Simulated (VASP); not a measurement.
# BaIrO3 (Pm-3m) in VASP: notebook, part 2 of 2

VASP 6.6.1. Earlier steps stand in the parts before.

## 3. Single point, r2SCAN (volume scaled by 0.97)

File POSCAR:

```
BaIrO3
1.0
    3.9843586303      0.0000000000      0.0000000000
    0.0000000000      3.9843586303      0.0000000000
    0.0000000000      0.0000000000      3.9843586303
Ba Ir O
1 1 3
Direct
    0.5000000000      0.5000000000      0.5000000000
    0.0000000000      0.0000000000      0.0000000000
    0.5000000000      0.0000000000      0.0000000000
    0.0000000000      0.5000000000      0.0000000000
    0.0000000000      0.0000000000      0.5000000000
```

File INCAR.step1:

```
SYSTEM = BaIrO3
PREC     = Accurate       ! precision mode
ENCUT    = 520            ! plane-wave cutoff, eV
ISMEAR   = 0              ! smearing method
SIGMA    = 0.1            ! smearing width, eV
LREAL    = .FALSE.        ! projectors in reciprocal space
LASPH    = .TRUE.         ! aspherical terms in the spheres
NELM     = 60             ! most SCF steps
NBANDS   = 26             ! bands
GGA      = PE             ! functional
ALGO     = Normal         ! electronic algorithm
EDIFF    = 1E-4           ! SCF threshold, eV
LWAVE    = .TRUE.         ! write WAVECAR
LCHARG   = .FALSE.        ! write CHGCAR
```

File INCAR.step2:

```
SYSTEM = BaIrO3
PREC     = Accurate       ! precision mode
ENCUT    = 520            ! plane-wave cutoff, eV
EDIFF    = 1E-6           ! SCF threshold, eV
ISMEAR   = 0              ! smearing method
SIGMA    = 0.1            ! smearing width, eV
LREAL    = .FALSE.        ! projectors in reciprocal space
LASPH    = .TRUE.         ! aspherical terms in the spheres
NELM     = 60             ! most SCF steps
ALGO     = Normal         ! electronic algorithm
ISIF     = 2              ! what is computed and relaxed
LWAVE    = .FALSE.        ! write WAVECAR
LCHARG   = .FALSE.        ! write CHGCAR
METAGGA  = R2SCAN         ! meta-GGA
LMIXTAU  = .TRUE.       
NBANDS   = 26             ! bands
ISTART   = 1
```

File KPOINTS:

```
regular mesh
0
G
  10 10 10
  0 0 0
```

Potentials or basis: VASP PAW PBE potentials, release 64 (Ba_sv, Ir, O).

The run is started by

```console
> cat potpaw_PBE.64/Ba_sv/POTCAR potpaw_PBE.64/Ir/POTCAR potpaw_PBE.64/O/POTCAR > POTCAR
> cp INCAR.step1 INCAR
> mpirun -np 1 vasp_std > vasp.out
> cp INCAR.step2 INCAR
> mpirun -np 1 vasp_std > vasp.out
```

OUTCAR:

```text
SYSTEM = BaIrO3
   PREC = Accurate
   ENCUT = 520
   EDIFF = 1E-6
   ISMEAR = 0
   LREAL = .FALSE.
   LASPH = .TRUE.
   NELM = 60
   ISIF = 2
   METAGGA = R2SCAN
   ISTART = 1

 ion  position               nearest neighbor table
   1  0.500  0.500  0.500-   3 2.82   4 2.82   5 2.82   3 2.82   4 2.82   3 2.82   5 2.82   3 2.82
                             4 2.82   5 2.82   4 2.82   5 2.82   2 3.45   2 3.45   2 3.45   2 3.45
   2  0.000  0.000  0.000-   3 1.99   4 1.99   5 1.99   5 1.99   4 1.99   3 1.99   1 3.45   1 3.45
                             1 3.45   1 3.45   1 3.45   1 3.45   1 3.45   1 3.45
   3  0.500  0.000  0.000-   2 1.99   2 1.99   1 2.82   1 2.82   1 2.82   1 2.82
   4  0.000  0.500  0.000-   2 1.99   2 1.99   1 2.82   1 2.82   1 2.82   1 2.82
   5  0.000  0.000  0.500-   2 1.99   2 1.99   1 2.82   1 2.82   1 2.82   1 2.82

  LATTYP: Found a simple cubic cell.
 ALAT       =     3.9843586303

  Lattice vectors:

 A1 = (   3.9843586303,   0.0000000000,   0.0000000000)
 A2 = (   0.0000000000,   3.9843586303,   0.0000000000)
 A3 = (   0.0000000000,   0.0000000000,   3.9843586303)

Analysis of symmetry for initial positions (statically):
=====================================================================
 Subroutine PRICEL returns:
 Original cell was already a primitive cell.

 Routine SETGRP: Setting up the symmetry group for a
 simple cubic supercell.

 Subroutine GETGRP returns: Found 48 space group operations
 (whereof 48 operations were pure point group operations)
 out of a pool of 48 trial point group operations.

The static configuration has the point symmetry O_h .

Analysis of symmetry for dynamics (positions and initial velocities):
=====================================================================
 Subroutine PRICEL returns:
 Original cell was already a primitive cell.

 Routine SETGRP: Setting up the symmetry group for a
 simple cubic supercell.

[... 131 lines left out ...]
  volume/ion in A,a.u.               =      12.65        85.37
  Fermi-wavevector in a.u.,A,eV,Ry     =   1.369148  2.587314 25.505013  1.874566
  Thomas-Fermi vector in A             =   2.495049
   LORBIT       =      0    0 simple, 1 ext, 2 COOP (PROOUT), +10 PAW based schemes
   METAGGA = R2SCAN    functional components
   LHFCALC =     F    Hartree Fock is set to
   AEXX    =    0.0000 exact exchange contribution
   IVDW    =     0    specifies the selected vdW correction
   LEPSILON=     F    determine dielectric tensor
   LRPA    =     F    only Hartree local field effects (RPA)
 non-spin polarized calculation
 Gauss-broadening in eV      SIGMA  =   0.10
  energy-cutoff  :      520.00
  volume of cell :       63.25
 maximum number of plane-waves:      1743
 NGX is ok and might be reduce to    30
   NGX = 15   NGY = 15   NGZ = 15

 number of electron      36.9999983 magnetization

 Free energy of the ion-electron system (eV)
  ---------------------------------------------------
  ext. energy  EPLUGINS =         0.00000000
  ---------------------------------------------------
  free energy    TOTEN  =      -104.95184505 eV

  energy without entropy =     -104.93720949  energy(sigma->0) =     -104.94452727

 E-fermi :   5.3899     XC(G=0): -12.4104

 val. band max:        5.3735269035   @ k =   0.5000   0.3000   0.1000
 cond. band min:       5.4029437193   @ k =   0.4000   0.4000   0.0000
 fundamental gap:      0.0294168158
 Fermi energy:         5.3899323722

 k-point     1 :       0.0000    0.0000    0.0000
  band No.  band energies     occupation
      1     -21.8971      2.00000
      2     -15.1965      2.00000
      3     -14.5176      2.00000
      4     -14.5176      2.00000
      5      -6.6548      2.00000
      6      -6.6548      2.00000
[... 685 lines left out ...]
     25      13.0485      0.00000
     26      13.5202      0.00000

 [... further k-points ...]

------------------------ aborting loop because EDIFF is reached ----------------------------------------

  FORCE on cell =-STRESS in cart. coord.  units (eV):
  Direction    XX          YY          ZZ          XY          YZ          ZX
  --------------------------------------------------------------------------------------
  -------------------------------------------------------------------------------------
  Total        4.0202599      4.0202599      4.0202599     -0.0000000      0.0000000     -0.0000000
  in kB      101.8332127    101.8332127    101.8332127     -0.0000000      0.0000000     -0.0000000
  external PRESSURE =     101.8332127 kB  Pullay stress =       0.0000000 kB

 VOLUME and BASIS-vectors are now :
 -----------------------------------------------------------------------------
  energy-cutoff  :      520.00
  volume of cell :       63.25
      direct lattice vectors                 reciprocal lattice vectors
     3.984358630  0.000000000  0.000000000     0.250981423  0.000000000  0.000000000
     0.000000000  3.984358630  0.000000000     0.000000000  0.250981423  0.000000000
     0.000000000  0.000000000  3.984358630     0.000000000  0.000000000  0.250981423

 POSITION                                       TOTAL-FORCE (eV/Angst)
 -----------------------------------------------------------------------------------
      1.99218      1.99218      1.99218         0.000000      0.000000      0.000000
      0.00000      0.00000      0.00000         0.000000      0.000000      0.000000
      1.99218      0.00000      0.00000         0.000000      0.000000      0.000000
      0.00000      1.99218      0.00000         0.000000      0.000000      0.000000
      0.00000      0.00000      1.99218         0.000000      0.000000      0.000000
 -----------------------------------------------------------------------------------
    total drift:                                0.000000     -0.000000      0.000000

  FREE ENERGIE OF THE ION-ELECTRON SYSTEM (eV)
  ---------------------------------------------------
  free  energy   TOTEN  =      -104.9518450548 eV

  energy  without entropy=     -104.9372094946  energy(sigma->0) =     -104.94452727
```

OSZICAR.step1:

```text
N       E                     dE             d eps       ncg     rms          rms(c)
DAV:   1     0.310301551342E+03    0.31030E+03   -0.18662E+04  2912   0.137E+03
DAV:   2    -0.143764362026E+02   -0.32468E+03   -0.31038E+03  3240   0.344E+02
DAV:   3    -0.393192493990E+02   -0.24943E+02   -0.24376E+02  3748   0.104E+02
DAV:   4    -0.402208675062E+02   -0.90162E+00   -0.89850E+00  4230   0.176E+01
DAV:   5    -0.402341498556E+02   -0.13282E-01   -0.13269E-01  3782   0.186E+00    0.372E+01
DAV:   6    -0.332933981283E+02    0.69408E+01   -0.33173E+01  4196   0.495E+01    0.208E+01
DAV:   7    -0.328058459248E+02    0.48755E+00   -0.39904E+00  4278   0.211E+01    0.119E+01
DAV:   8    -0.327234890957E+02    0.82357E-01   -0.52898E-01  4492   0.826E+00    0.238E+00
DAV:   9    -0.327106044249E+02    0.12885E-01   -0.31345E-02  3754   0.197E+00    0.670E-01
DAV:  10    -0.327069597268E+02    0.36447E-02   -0.11618E-02  4306   0.112E+00    0.117E-01
DAV:  11    -0.327070351739E+02   -0.75447E-04   -0.97146E-04  3824   0.223E-01
   1 F= -.32707035E+02 E0= -.32696886E+02  d E =-.202979E-01
```

It took 5.6 min on 1 thread of Oxide Virtual Turin-like, shared host; peak memory 0.2 GiB.

Results:

* Free energy: -104.9518 eV
* Pressure: 10.2 GPa

Caveat: the cell differs from its parent crystal (volume scaled by 0.97); the PAW data sets were made with another functional, which shifts forces and pressure a little; spin-orbit coupling is left out, which moves the levels of the heavy elements; an odd number of electrons without spin polarisation forces a metal; a magnetic or distorted state may lie lower.

## 4. Single point, r2SCAN

This run uses another cell than the first one, of 13.04 Å³/atom, 1.064 times its volume.

Edit POSCAR of step 3 so:

```diff
@@ -2,5 +2,5 @@
 1.0
-    3.9843586303      0.0000000000      0.0000000000
-    0.0000000000      3.9843586303      0.0000000000
-    0.0000000000      0.0000000000      3.9843586303
+    4.0250181592      0.0000000000      0.0000000000
+    0.0000000000      4.0250181592      0.0000000000
+    0.0000000000      0.0000000000      4.0250181592
 Ba Ir O
```

File INCAR.step1:

```
SYSTEM = BaIrO3
PREC     = Accurate       ! precision mode
ENCUT    = 520            ! plane-wave cutoff, eV
ISMEAR   = 0              ! smearing method
SIGMA    = 0.1            ! smearing width, eV
LREAL    = .False.        ! projectors in reciprocal space
LASPH    = .True.         ! aspherical terms in the spheres
NELM     = 100            ! most SCF steps
NBANDS   = 26             ! bands
GGA      = PE             ! functional
ALGO     = Normal         ! electronic algorithm
EDIFF    = 1E-4           ! SCF threshold, eV
LWAVE    = .True.         ! write WAVECAR
LCHARG   = .False.        ! write CHGCAR
```

File INCAR.step2:

```
SYSTEM = BaIrO3
PREC     = Accurate       ! precision mode
ENCUT    = 520            ! plane-wave cutoff, eV
EDIFF    = 1E-7           ! SCF threshold, eV
ISMEAR   = 0              ! smearing method
SIGMA    = 0.1            ! smearing width, eV
LREAL    = .False.        ! projectors in reciprocal space
LASPH    = .True.         ! aspherical terms in the spheres
NELM     = 100            ! most SCF steps
ALGO     = Normal         ! electronic algorithm
ISIF     = 2              ! what is computed and relaxed
LWAVE    = .False.        ! write WAVECAR
LCHARG   = .False.        ! write CHGCAR
METAGGA  = R2SCAN         ! meta-GGA
LMIXTAU  = .True.       
NBANDS   = 26             ! bands
ISTART   = 1
```

File KPOINTS:

```
regular mesh
0
Gamma
  10 10 10
  0 0 0
```

Potentials or basis: VASP PAW PBE potentials, release 64 (Ba_sv, Ir, O).

The run is started by

```console
> cat potpaw_PBE.64/Ba_sv/POTCAR potpaw_PBE.64/Ir/POTCAR potpaw_PBE.64/O/POTCAR > POTCAR
> cp INCAR.step1 INCAR
> mpirun -np 1 vasp_std > vasp.out
> cp INCAR.step2 INCAR
> mpirun -np 1 vasp_std > vasp.out
```

OUTCAR:

```text
SYSTEM = BaIrO3
   PREC = Accurate
   ENCUT = 520
   EDIFF = 1E-7
   ISMEAR = 0
   LREAL = .False.
   LASPH = .True.
   NELM = 100
   ISIF = 2
   METAGGA = R2SCAN
   ISTART = 1

 ion  position               nearest neighbor table
   1  0.500  0.500  0.500-   3 2.85   4 2.85   5 2.85   3 2.85   4 2.85   3 2.85   5 2.85   3 2.85
                             4 2.85   5 2.85   4 2.85   5 2.85   2 3.49   2 3.49   2 3.49   2 3.49
   2  0.000  0.000  0.000-   3 2.01   4 2.01   5 2.01   5 2.01   4 2.01   3 2.01   1 3.49   1 3.49
                             1 3.49   1 3.49   1 3.49   1 3.49   1 3.49   1 3.49
   3  0.500  0.000  0.000-   2 2.01   2 2.01   1 2.85   1 2.85   1 2.85   1 2.85
   4  0.000  0.500  0.000-   2 2.01   2 2.01   1 2.85   1 2.85   1 2.85   1 2.85
   5  0.000  0.000  0.500-   2 2.01   2 2.01   1 2.85   1 2.85   1 2.85   1 2.85

  LATTYP: Found a simple cubic cell.
 ALAT       =     4.0250181592

  Lattice vectors:

 A1 = (   4.0250181592,   0.0000000000,   0.0000000000)
 A2 = (   0.0000000000,   4.0250181592,   0.0000000000)
 A3 = (   0.0000000000,   0.0000000000,   4.0250181592)

Analysis of symmetry for initial positions (statically):
[... 181 lines left out ...]

 val. band max:        4.9970441619   @ k =   0.5000   0.3000   0.1000
 cond. band min:       5.0239429893   @ k =   0.4000   0.4000   0.0000
 fundamental gap:      0.0268988274
 Fermi energy:         5.0084525984

 k-point     1 :       0.0000    0.0000    0.0000
  band No.  band energies     occupation
      1     -22.2126      2.00000
      2     -15.3351      2.00000
      3     -14.6415      2.00000
      4     -14.6415      2.00000
      5      -6.9632      2.00000
      6      -6.9632      2.00000
[... 685 lines left out ...]
     25      12.5727      0.00000
     26      13.0656      0.00000

 [... further k-points ...]

------------------------ aborting loop because EDIFF is reached ----------------------------------------

  FORCE on cell =-STRESS in cart. coord.  units (eV):
  Direction    XX          YY          ZZ          XY          YZ          ZX
  --------------------------------------------------------------------------------------
  -------------------------------------------------------------------------------------
  Total        1.4418516      1.4418516      1.4418516     -0.0000000     -0.0000000      0.0000000
  in kB       35.4264485     35.4264485     35.4264485     -0.0000000     -0.0000000      0.0000000
  external PRESSURE =      35.4264485 kB  Pullay stress =       0.0000000 kB

 VOLUME and BASIS-vectors are now :
 -----------------------------------------------------------------------------
  energy-cutoff  :      520.00
  volume of cell :       65.21
      direct lattice vectors                 reciprocal lattice vectors
     4.025018159  0.000000000  0.000000000     0.248446084  0.000000000  0.000000000
     0.000000000  4.025018159  0.000000000     0.000000000  0.248446084  0.000000000
     0.000000000  0.000000000  4.025018159     0.000000000  0.000000000  0.248446084

 POSITION                                       TOTAL-FORCE (eV/Angst)
 -----------------------------------------------------------------------------------
      2.01251      2.01251      2.01251         0.000000      0.000000      0.000000
      0.00000      0.00000      0.00000         0.000000      0.000000      0.000000
      2.01251      0.00000      0.00000         0.000000      0.000000      0.000000
      0.00000      2.01251      0.00000         0.000000      0.000000      0.000000
      0.00000      0.00000      2.01251         0.000000      0.000000      0.000000
 -----------------------------------------------------------------------------------
    total drift:                                0.000000     -0.000000      0.000000

  FREE ENERGIE OF THE ION-ELECTRON SYSTEM (eV)
  ---------------------------------------------------
  free  energy   TOTEN  =      -105.0368021393 eV

  energy  without entropy=     -105.0214979498  energy(sigma->0) =     -105.02915004
```

OUTCAR.step1:

```text
SYSTEM = BaIrO3
   PREC = Accurate
   ENCUT = 520
   ISMEAR = 0
   LREAL = .False.
   LASPH = .True.
[... 931 lines left out ...]
      2.01251      0.00000      0.00000         0.000000      0.000000      0.000000
      0.00000      2.01251      0.00000         0.000000      0.000000      0.000000
      0.00000      0.00000      2.01251         0.000000      0.000000      0.000000
 -----------------------------------------------------------------------------------
    total drift:                                0.000000     -0.000000      0.000000

  FREE ENERGIE OF THE ION-ELECTRON SYSTEM (eV)
  ---------------------------------------------------
  free  energy   TOTEN  =       -32.8344580046 eV

  energy  without entropy=      -32.8115973248  energy(sigma->0) =      -32.82302766
```

It took 6 min on 1 thread of Oxide Virtual Turin-like, shared host; peak memory 0.21 GiB.

What came out:

```yaml
Free_energy: -105.0368 eV
Pressure: 3.5 GPa
```

Caveat: the PAW data sets were made with another functional, which shifts forces and pressure a little; spin-orbit coupling is left out, which moves the levels of the heavy elements; an odd number of electrons without spin polarisation forces a metal; a magnetic or distorted state may lie lower.

## 5. Summary

```tsv
cell	gap on the mesh (eV)	pressure (GPa)
a = 3.943 Å, 5 atoms	none	18.0
a = 3.984 Å, 5 atoms	none	10.2
a = 4.025 Å, 5 atoms	none	3.5
```

Alike in all rows: task single point; level r2SCAN; potentials or basis VASP PAW PBE potentials, release 64 (Ba_sv, Ir, O); no spin polarisation; k mesh 10 × 10 × 10; cutoff (eV) 520; smearing gaussian 0.1 eV.

Caveats: the PAW data sets were made with another functional, which shifts forces and pressure a little; spin-orbit coupling is left out, which moves the levels of the heavy elements; an odd number of electrons without spin polarisation forces a metal; a magnetic or distorted state may lie lower.

Total energies depend on the potentials used, so only differences within one code and one set of settings carry meaning.
